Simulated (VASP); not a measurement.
# Sc3Hg (Pm-3m) in VASP: further runs, part 2 of 2

VASP 6.6.1. The steps go on from the part before.

**3. Single point, PBEsol**

This run uses another cell than the first one, of 21.42 Å³/atom.

INCAR reads:

```
SYSTEM = Sc3Hg
ALGO = Normal
EDIFF = 1E-6
ENCUT = 520
GGA = PS
ISIF = 2
ISMEAR = -1
LASPH = .True.
LCHARG = .True.
LELF = .True.
LREAL = .False.
LVHAR = .True.
LWAVE = .False.
NBANDS = 30
NELM = 80
PREC = Accurate
SIGMA = 0.1
```

KPOINTS reads:

```
k-points
0
Gamma
  6 6 6
  0 0 0
```

POSCAR reads:

```
Sc3Hg
1.0
    4.4088153049      0.0000000000      0.0000000000
    0.0000000000      4.4088153049      0.0000000000
    0.0000000000      0.0000000000      4.4088153049
Sc Hg
3 1
Direct
    0.0000000000      0.5000000000      0.5000000000
    0.5000000000      0.0000000000      0.5000000000
    0.5000000000      0.5000000000      0.0000000000
    0.0000000000      0.0000000000      0.0000000000
```

Potentials or basis: VASP PAW PBE potentials, release 64 (Sc_sv, Hg).

Launch:

```
$ cat potpaw_PBE.64/Sc_sv/POTCAR potpaw_PBE.64/Hg/POTCAR > POTCAR
$ mpirun -np 1 vasp_std > vasp.out
```

OUTCAR:

```text
SYSTEM = Sc3Hg
   EDIFF = 1E-6
   ENCUT = 520
   GGA = PS
   ISIF = 2
   ISMEAR = -1
   LASPH = .True.
   LREAL = .False.
   NELM = 80
   PREC = Accurate

 ion  position               nearest neighbor table
   1  0.000  0.500  0.500-   2 3.12   3 3.12   4 3.12   3 3.12   4 3.12   2 3.12   4 3.12   4 3.12
                             2 3.12   3 3.12   3 3.12   2 3.12
   2  0.500  0.000  0.500-   1 3.12   3 3.12   4 3.12   3 3.12   4 3.12   1 3.12   3 3.12   3 3.12
                             1 3.12   4 3.12   4 3.12   1 3.12
[... 857 lines left out ...]
  Direction    XX          YY          ZZ          XY          YZ          ZX
  --------------------------------------------------------------------------------------
  -------------------------------------------------------------------------------------
  Total        0.0484558      0.0484558      0.0484558      0.0000000      0.0000000     -0.0000000
  in kB        0.9059217      0.9059217      0.9059217      0.0000000      0.0000000     -0.0000000
  external PRESSURE =       0.9059217 kB  Pullay stress =       0.0000000 kB

 VOLUME and BASIS-vectors are now :
 -----------------------------------------------------------------------------
  energy-cutoff  :      520.00
  volume of cell :       85.70
      direct lattice vectors                 reciprocal lattice vectors
     4.408815305  0.000000000  0.000000000     0.226818302  0.000000000  0.000000000
     0.000000000  4.408815305  0.000000000     0.000000000  0.226818302  0.000000000
     0.000000000  0.000000000  4.408815305     0.000000000  0.000000000  0.226818302

 POSITION                                       TOTAL-FORCE (eV/Angst)
 -----------------------------------------------------------------------------------
      0.00000      2.20441      2.20441         0.000000      0.000000      0.000000
      2.20441      0.00000      2.20441         0.000000      0.000000      0.000000
      2.20441      2.20441      0.00000         0.000000      0.000000      0.000000
      0.00000      0.00000      0.00000         0.000000      0.000000      0.000000
 -----------------------------------------------------------------------------------
    total drift:                                0.000000      0.000000      0.000000

  FREE ENERGIE OF THE ION-ELECTRON SYSTEM (eV)
  ---------------------------------------------------
  free  energy   TOTEN  =       -21.6142854031 eV

  energy  without entropy=      -21.4233559242  energy(sigma->0) =      -21.51882066
```

stdout:

```text
POSCAR found type information on POSCAR ScHg
 POSCAR found :  2 types and       4 ions
 scaLAPACK will be used
 -----------------------------------------------------------------------------
|                                                                             |
|                                                                             |
|     You enforced a specific xc type in the INCAR file but a different       |
|     I HOPE YOU KNOW WHAT YOU ARE DOING!                                     |
|                                                                             |
 -----------------------------------------------------------------------------

 LDA part: xc-table for (Slater+PW92), standard interpolation
 POSCAR, INCAR and KPOINTS ok, starting setup
 FFT: planning ... GRIDC
 FFT: planning ... GRID_SOFT
 FFT: planning ... GRID
 WAVECAR not read
 entering main loop
```

It took 32 s on 1 thread of AMD EPYC 9R45 (Zen 5), shared host; peak memory 0.19 GiB.

Results:

* Free energy: -21.6143 eV
* Pressure: 0.1 GPa
* Band gap on the k mesh: zero (an odd number of electrons rules out a gap without spin polarisation)

Caveat: the PAW data sets were made with another functional, which shifts forces and pressure a little; spin-orbit coupling is left out, which moves the levels of the heavy elements.

**4. Relaxation of cell and atoms, PBEsol**

This run uses another cell than the first one, of 22.25 Å³/atom.

INCAR reads:

```
ALGO     = Normal         # electronic algorithm
EDIFF    = 1E-6           # SCF threshold, eV
EDIFFG   = -0.05          # ionic threshold
ENCUT    = 600            # plane-wave cutoff, eV
GGA      = PS             # functional
IBRION   = 2              # ionic algorithm
ISIF     = 3              # what is computed and relaxed
ISMEAR   = -1             # smearing method
LASPH    = T              # aspherical terms in the spheres
LCHARG   = F              # write CHGCAR
LREAL    = F              # projectors in reciprocal space
LWAVE    = F              # write WAVECAR
NELM     = 60             # most SCF steps
NSW      = 100            # ionic steps
PREC     = Accurate       # precision mode
SIGMA    = 0.1            # smearing width, eV
```

KPOINTS reads:

```
k-points
0
Gamma
  6 6 6
```

POSCAR reads:

```
Sc3Hg
1.0
    4.4646510000      0.0000000000      0.0000000000
    0.0000000000      4.4646510000      0.0000000000
    0.0000000000      0.0000000000      4.4646510000
Sc Hg
3 1
Direct
    0.0000000000      0.5000000000      0.5000000000
    0.5000000000      0.0000000000      0.5000000000
    0.5000000000      0.5000000000      0.0000000000
    0.0000000000      0.0000000000      0.0000000000
```

Launch:

```
$ cat potpaw_PBE.64/Sc_sv/POTCAR potpaw_PBE.64/Hg/POTCAR > POTCAR
$ mpirun -np 1 vasp_std > vasp.out
```

Wall time 61 s (1 thread of AMD EPYC 9R45 (Zen 5), shared host); peak memory 0.22 GiB.

Results (log left out):

| Item | Value |
| --- | --- |
| Free energy | -21.6161 eV |
| Relaxed volume | 21.48 Å³/atom |
| Relaxed cell | a = 4.413 Å, b = 4.413 Å, c = 4.413 Å, α = 90.00°, β = 90.00°, γ = 90.00° |
| Space group after relaxing (to 0.1 Å) | Pm-3m (No. 221) |
| Energy gained by relaxing | 5.8 meV/atom |
| Ionic steps | 3 |
| Pressure after relaxing | 0.0 GPa |
| Band gap on the k mesh | zero (an odd number of electrons rules out a gap without spin polarisation) |

The path:
```tsv
step	energy change (eV)	largest force (eV/Å)	pressure (GPa)	volume (Å³)
1	0.0000	0.0000	-2.39	88.99
2	-0.0199	0.0000	0.96	84.78
3	-0.0233	0.0000	-0.01	85.93
```

Final structure:
```
CELL_PARAMETERS angstrom
4.41276 0.00000 0.00000
0.00000 4.41276 0.00000
0.00000 0.00000 4.41276
ATOMIC_POSITIONS crystal
Sc 0.00000 0.50000 0.50000
Sc 0.50000 0.00000 0.50000
Sc 0.50000 0.50000 0.00000
Hg 0.00000 0.00000 0.00000
```

Levels at points of the mesh, in eV from the Fermi level:
```
           k point  band 18  band 19  band 20  band 21  band 22  band 23  band 24  band 25  band 26  band 27
(0.00, 0.00, 0.00)    -7.18    -2.64    -0.11    -0.11    -0.11    -0.05    -0.05     1.36     1.36     1.36
(0.50, 0.00, 0.00)    -5.73    -3.90    -1.30    -0.49    -0.49    -0.03     0.99     1.08     1.08     1.51
(0.50, 0.50, 0.00)    -5.06    -2.52    -2.52    -1.26    -0.56     0.10     0.40     0.40     1.38     1.38
(0.50, 0.50, 0.50)    -5.16    -0.97    -0.97    -0.97    -0.57    -0.57    -0.57     0.38     1.30     1.30
```

Caveat: the PAW data sets were made with another functional, which shifts forces and pressure a little; spin-orbit coupling is left out, which moves the levels of the heavy elements.

**5. The runs side by side**

```csv
task,cell,cutoff (eV),gap on the mesh (eV),pressure (GPa)
single point,"a = 4.370 Å, 4 atoms",520,none,2.1
single point,"a = 4.409 Å, 4 atoms",520,none,0.1
relaxation of cell and atoms,"relaxed from a = 4.465 Å, 4 atoms",600,none,0.0
```

Alike in all rows: level PBEsol; potentials or basis VASP PAW PBE potentials, release 64 (Sc_sv, Hg); no spin polarisation; k mesh 6 × 6 × 6; smearing fermi-dirac 0.1 eV.

Caveats: the PAW data sets were made with another functional, which shifts forces and pressure a little; spin-orbit coupling is left out, which moves the levels of the heavy elements.

Absolute energies hang on the potentials; compare differences alone.
